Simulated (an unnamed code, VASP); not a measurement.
**Cross-check of GaSe between VASP and the unnamed code**

One calculation is typed for both programs; each brings its own data sets and cutoff. How far apart do they land?

Main program and level: unnamed code; plane waves, with VASP 6.6.1 beside it; G0W0 gap at PBE.

The database entry behind the starting cell differs from later determinations by our own check (a about 0.4 % short), so it need not match the best structure at ambient conditions.

## 1. Set-up

The structure is hexagonal, space group P6_3/mmc (No. 194). The conventional cell has a = 3.742 Å, b = 3.742 Å, c = 15.919 Å, α = 90.00°, β = 90.00°, γ = 120.00°. Nearest to Ga lie 1 Ga at 2.32 Å and 3 Se at 2.48 Å. Nearest to Se lie 3 Ga at 2.48 Å. Farther neighbours and most contacts between anions are not listed.

Coordinates:

```cif
data_structure
_symmetry_space_group_name_H-M 'P6_3/mmc'
_symmetry_Int_Tables_number 194
_cell_length_a 3.7420
_cell_length_b 3.7420
_cell_length_c 15.9190
_cell_angle_alpha 90.000
_cell_angle_beta 90.000
_cell_angle_gamma 120.000
_cell_volume 193.04
loop_
_atom_site_label
_atom_site_type_symbol
_atom_site_symmetry_multiplicity
_atom_site_Wyckoff_symbol
_atom_site_fract_x
_atom_site_fract_y
_atom_site_fract_z
_atom_site_occupancy
Ga1 Ga 4 f 0.33333 0.66667 0.17700 1
Se1 Se 4 f 0.33333 0.66667 0.60000 1
```

## 2. VASP: G0W0 gap, PBE

Quasiparticle shifts depend on high empty states and on the cores, so they are the hardest test of two PAW sets.

Lines of VASP's logs that name or quote its potential files are left out.

The run reads the wave functions of an earlier VASP run, which isn't shown here.

Contents of INCAR:

```
SYSTEM = GaSe
PREC = Accurate
ENCUT = 430
ISMEAR = 0
SIGMA = 0.01
LREAL = .FALSE.
GGA = PE
NBANDS = 440
ALGO = EVGW0
NELMGW = 1
ENCUTGW = 100
NOMEGA = 48
PRECFOCK = Fast
NBANDSGW = 48
LWAVE = .TRUE.
LCHARG = .FALSE.
```

Contents of POSCAR:

```
GaSe
1.0
    3.7420000000      0.0000000000      0.0000000000
   -1.8710000000      3.2406670610      0.0000000000
    0.0000000000      0.0000000000     15.9190000000
Ga Se
4 4
Direct
    0.3333333333      0.6666666667      0.1770000000
    0.6666666667      0.3333333333      0.6770000000
    0.3333333333      0.6666666667      0.3230000000
    0.6666666667      0.3333333333      0.8230000000
    0.3333333333      0.6666666667      0.6000000000
    0.6666666667      0.3333333333      0.1000000000
    0.3333333333      0.6666666667      0.9000000000
    0.6666666667      0.3333333333      0.4000000000
```

Contents of KPOINTS:

```
Automatic mesh
0
Gamma
6 6 1
0 0 0
```

Potentials, in the order of the species: Ga_d_GW and Se_GW (PBE family, release 64).

Run with:

```console
$ mpirun -np 8 vasp_std
```

Numbers of over 12 decimals in the logs are rounded to 6 here.

Output:

```text
[banner, memory and clock lines left out]
running    8 mpi-ranks, on    1 nodes
 distrk:  each k-point on    8 cores,    1 groups
 distr:  one band on    1 cores,    8 groups

 POSCAR found type information on POSCAR GaSe
 POSCAR found :  2 types and       8 ions
|                                                                             |
|           W    W    AA    RRRRR   N    N  II  N    N   GGGG   !!!           |
|           W    W   A  A   R    R  NN   N  II  NN   N  G    G  !!!           |
|           W    W  A    A  R    R  N N  N  II  N N  N  G       !!!           |
|           W WW W  AAAAAA  RRRRR   N  N N  II  N  N N  G  GGG   !            |
|           WW  WW  A    A  R   R   N   NN  II  N   NN  G    G                |
|           W    W  A    A  R    R  N    N  II  N    N   GGGG   !!!           |
|                                                                             |
|     For optimal performance we recommend to set                             |
|       NCORE = 2 up to number-of-cores-per-socket                            |
|     NCORE specifies how many cores store one orbital (NPAR=cpu/NCORE).      |
|     This setting can greatly improve the performance of VASP for DFT.       |
|     The default, NCORE=1 might be grossly inefficient on modern             |
|     multi-core architectures or massively parallel machines. Do your        |
|     Unfortunately you need to use the default for GW and RPA                |
|     calculations (for HF NCORE is supported but not extensively tested      |
|     yet).                                                                   |
|                                                                             |

|                                                                             |
|           W    W    AA    RRRRR   N    N  II  N    N   GGGG   !!!           |
|           W    W   A  A   R    R  NN   N  II  NN   N  G    G  !!!           |
|           W    W  A    A  R    R  N N  N  II  N N  N  G       !!!           |
|           W WW W  AAAAAA  RRRRR   N  N N  II  N  N N  G  GGG   !            |
|           WW  WW  A    A  R   R   N   NN  II  N   NN  G    G                |
|           W    W  A    A  R    R  N    N  II  N    N   GGGG   !!!           |
|                                                                             |
|     The default for ENCUTGWSOFT is different in this version of VASP.       |
|     please manually set ENCUTGWSOFT =100 in the INCAR file.                 |
|                                                                             |

 LDA part: xc-table for (Slater+PW92), standard interpolation
 found WAVECAR, reading the header
 POSCAR, INCAR and KPOINTS ok, starting setup
 FFT: planning ... GRIDC
 FFT: planning ... GRID_SOFT
 FFT: planning ... GRID
 reading WAVECAR
 the WAVECAR file was read successfully
 initial charge from wavefunction

 The Fermi energy was updated, please check that it is located mid-gap
 values below the HOMO (VB) or above the LUMO (CB) will cause erroneous energies
 E-fermi :   3.9295

 calculate exact exchange contribution
 the WAVEDER file was read successfully
energies w=
    0.000    0.000    0.514    0.000    1.027    0.000    1.535    0.000
    2.037    0.000    2.533    0.000    3.020    0.000    3.498    0.000
    3.967    0.000    4.428    0.000    4.881    0.000    5.326    0.000
    5.765    0.000    6.198    0.000    6.628    0.000    7.055    0.000
    7.482    0.000    7.909    0.000    8.340    0.000    8.776    0.000
    9.218    0.000    9.670    0.000   10.135    0.000   10.614    0.000
   11.112    0.000   11.633    0.000   12.181    0.000   12.761    0.000
   13.379    0.000   14.044    0.000   14.763    0.000   15.549    0.000
   16.413    0.000   17.376    0.000   18.458    0.000   19.688    0.000
   21.104    0.000   22.758    0.000   24.722    0.000   27.096    0.000
   30.031    0.000   33.754    0.000   38.635    0.000   45.311    0.000
   54.979    0.000   70.193    0.000   97.544    0.000  160.846    0.000
 responsefunction array rank=     456
 LDA part: xc-table for (Slater+PW92), standard interpolation

 allocating   6 responsefunctions rank=   456
 shmem allocating  48 responsefunctions rank=   456
 response function shared by NCSHMEM nodes    1
 Doing            6  frequencies on each core in blocks of           48
NQ=   1    0.0000    0.0000    0.0000,
|.........|.........|.........|.........|.........|.........|.........|.........
 performed       1395000 updates of chi_q(r,r)
 total number of BLAS operations       1706.83 Gflops
NQ=   2    0.1667    0.0000    0.0000,
|.........|.........|.........|.........|.........|.........|.........|.........
 performed       3762000 updates of chi_q(r,r)
 total number of BLAS operations       5095.13 Gflops
NQ=   3    0.3333    0.0000    0.0000,
|.........|.........|.........|.........|.........|.........|.........|.........
 performed       6129000 updates of chi_q(r,r)
 total number of BLAS operations       8811.41 Gflops
NQ=   4    0.5000    0.0000    0.0000,
|.........|.........|.........|.........|.........|.........|.........|.........
 performed       7946000 updates of chi_q(r,r)
 total number of BLAS operations      11756.50 Gflops
NQ=   5    0.1667    0.1667    0.0000,
|.........|.........|.........|.........|.........|.........|.........|.........
 performed      10313000 updates of chi_q(r,r)
 total number of BLAS operations      15372.80 Gflops
NQ=   6    0.3333    0.1667    0.0000,
|.........|.........|.........|.........|.........|.........|.........|.........
 performed      12933000 updates of chi_q(r,r)
 total number of BLAS operations      19431.44 Gflops
NQ=   7    0.3333    0.3333    0.0000,
|.........|.........|.........|.........|.........|.........|.........|.........
 performed      14539000 updates of chi_q(r,r)
 total number of BLAS operations      21931.31 Gflops
 resolving degeneracies of screened two electron integrals

 calculate QP shifts <psi_nk| G(iteration)W_0 |psi_nk>: iteration 1
 writing wavefunctions
 entering main loop
```

Hardware: 8 MPI ranks of AMD EPYC 7R43 (Zen 3), shared host.

Parts of OUTCAR (step 2):

```text
ion  position               nearest neighbor table
   1  0.333  0.667  0.177-   3 2.32   6 2.48   6 2.48   6 2.48
   2  0.667  0.333  0.677-   4 2.32   5 2.48   5 2.48   5 2.48
   3  0.333  0.667  0.323-   1 2.32   8 2.48   8 2.48   8 2.48
   4  0.667  0.333  0.823-   2 2.32   7 2.48   7 2.48   7 2.48
   5  0.333  0.667  0.600-   2 2.48   2 2.48   2 2.48
   6  0.667  0.333  0.100-   1 2.48   1 2.48   1 2.48
   7  0.333  0.667  0.900-   4 2.48   4 2.48   4 2.48
   8  0.667  0.333  0.400-   3 2.48   3 2.48   3 2.48

  LATTYP: Found a hexagonal cell.
 ALAT       =     3.7420000000
 C/A-ratio  =     4.2541421700

 Subroutine GETGRP returns: Found 24 space group operations
 (whereof 12 operations were pure point group operations)

The static configuration has the point symmetry D_3d.
 The point group associated with its full space group is D_6h.

 Found      7 irreducible k-points:

   k-points           NKPTS =      7   k-points in BZ     NKDIM =     36   number of bands    NBANDS=    440

   dimension x,y,z NGX =    28 NGY =   28 NGZ =  108
   dimension x,y,z NGXF=    56 NGYF=   56 NGZF=  216

   ENCUT  =  430.0 eV  31.60 Ry    5.62 a.u.   6.33  6.33 26.92*2*pi/ulx,y,z

   NELECT =      76.0000    total number of electrons

  energy-cutoff  :      430.00
  volume of cell :      193.04
      direct lattice vectors                 reciprocal lattice vectors
     3.742000000  0.000000000  0.000000000     0.267236772  0.154289222  0.000000000
    -1.871000000  3.240667061  0.000000000     0.000000000  0.308578444  0.000000000
     0.000000000  0.000000000 15.919000000     0.000000000  0.000000000  0.062818016

 k-points in reciprocal lattice and weights: Automatic mesh
   0.00000000  0.00000000  0.00000000       0.028
   0.16666667  0.00000000  0.00000000       0.167
   0.33333333  0.00000000  0.00000000       0.167
   0.50000000  0.00000000  0.00000000       0.083
   0.16666667  0.16666667  0.00000000       0.167
   0.33333333  0.16666667  0.00000000       0.333
   0.33333333  0.33333333  0.00000000       0.056

 E-fermi :   3.9295

 QP shifts <psi_nk| G(iteration)W_0 |psi_nk>: iteration 1
 for sc-GW calculations column KS-energies equals QP-energies in previous step
 and V_xc(KS)=  KS-energies - (<T + V_ion + V_H > + <T+V_H+V_ion>^1  + <V_x>^1)
 k-point   1 :       0.0000    0.0000    0.0000
  band No.  KS-energies  QP-energies   sigma(KS)   V_xc(KS)     V^pw_x(r,r')   Z            occupation Imag(sigma)
    ...
     35       2.2834       1.7499     -13.2216     -12.5149     -14.8174       0.7548       2.0000       0.0752
     36       2.4243       1.9051     -13.2990     -12.6131     -14.8332       0.7570       2.0000       0.0728
     37       2.4243       1.9051     -13.2990     -12.6131     -14.8332       0.7570       2.0000       0.0728
     38       3.3374       2.8188     -12.8451     -12.1628     -14.0662       0.7600       2.0000       0.0624
     39       4.5215       5.0348     -10.3333     -10.9911      -6.8936       0.7803       0.0000      -0.0571
     40       5.5404       6.0363     -10.8097     -11.4535      -7.2334       0.7703       0.0000      -0.0626
     41       5.8170       6.2304      -9.9171     -10.4479      -6.0680       0.7789       0.0000      -0.0720
     42       5.8968       6.3227     -10.0385     -10.5855      -6.2026       0.7785       0.0000      -0.0703
    ...

 k-point   2 :       0.1667    0.0000    0.0000
  band No.  KS-energies  QP-energies   sigma(KS)   V_xc(KS)     V^pw_x(r,r')   Z            occupation Imag(sigma)
    ...
     35       1.8927       1.3287     -13.0379     -12.2868     -14.7227       0.7509       2.0000       0.0780
     36       2.0754       1.5267     -13.1574     -12.4296     -14.7751       0.7540       2.0000       0.0756
     37       2.1097       1.4824     -12.1047     -11.2732     -13.5534       0.7544       2.0000       0.0678
     38       3.0257       2.4926     -12.7420     -12.0403     -14.0157       0.7596       2.0000       0.0633
     39       5.8131       6.3549     -10.8735     -11.5823      -7.2489       0.7645       0.0000      -0.0639
     40       5.8756       6.1368      -9.4475      -9.7848      -5.6262       0.7744       0.0000      -0.0743
     41       6.1531       6.7052     -10.9782     -11.7052      -7.2310       0.7595       0.0000      -0.0689
     42       6.2201       6.5266      -9.7166     -10.1150      -5.8037       0.7694       0.0000      -0.0781
    ...

 k-point   3 :       0.3333    0.0000    0.0000
  band No.  KS-energies  QP-energies   sigma(KS)   V_xc(KS)     V^pw_x(r,r')   Z            occupation Imag(sigma)
    ...
     35       1.2823       0.6772     -12.8327     -12.0188     -14.6958       0.7435       2.0000       0.0853
     36       1.4966       0.9061     -12.9702     -12.1789     -14.7602       0.7462       2.0000       0.0822
     37       1.8372       1.2414     -12.0606     -11.2678     -13.5142       0.7516       2.0000       0.0702
     38       1.9713       1.3606     -12.3079     -11.4964     -13.8023       0.7526       2.0000       0.0703
     39       4.7397       4.8723      -9.0673      -9.2368      -5.5800       0.7825       0.0000      -0.0668
     40       5.2292       5.6484     -10.1836     -10.7257      -6.6428       0.7733       0.0000      -0.0630
     41       5.4576       5.6540      -9.7124      -9.9664      -6.1321       0.7732       0.0000      -0.0692
     42       5.7205       6.2019     -10.4917     -11.1183      -6.7804       0.7683       0.0000      -0.0676
    ...

 k-point   4 :       0.5000    0.0000    0.0000
  band No.  KS-energies  QP-energies   sigma(KS)   V_xc(KS)     V^pw_x(r,r')   Z            occupation Imag(sigma)
    ...
     35       1.0281       0.4099     -12.7626     -11.9267     -14.7033       0.7396       2.0000       0.0893
     36       1.2004       0.5948     -12.3867     -11.5606     -14.4088       0.7331       2.0000       0.0931
     37       1.2499       0.6446     -12.9022     -12.0878     -14.7679       0.7432       2.0000       0.0857
     38       1.4176       0.7799     -12.0296     -11.1786     -13.6166       0.7493       2.0000       0.0752
     39       4.5756       4.9432      -9.8587     -10.3304      -6.4500       0.7795       0.0000      -0.0607
     40       4.6300       4.7357      -9.3163      -9.4516      -5.9438       0.7811       0.0000      -0.0649
     41       5.2473       5.4121      -9.6905      -9.9031      -6.1710       0.7754       0.0000      -0.0677
     42       5.4182       5.8813     -10.4797     -11.0810      -6.8616       0.7701       0.0000      -0.0655
    ...

[... 3 further parts left out ...]
```

(Continued in part 2 of 2.)

[Lines on the potential files, build, host, timing and source positions are cut from VASP's logs without a mark.]

[Logs are printed without paths, hosts, clocks, repeated set-up lines and the standing remarks that a program may print on its own settings, such as how far it seeks lower states.]

[Hosts, paths, dates, database ids (printed as entryN), source tags and the programs' standing remarks are cut or masked in the printed files.]
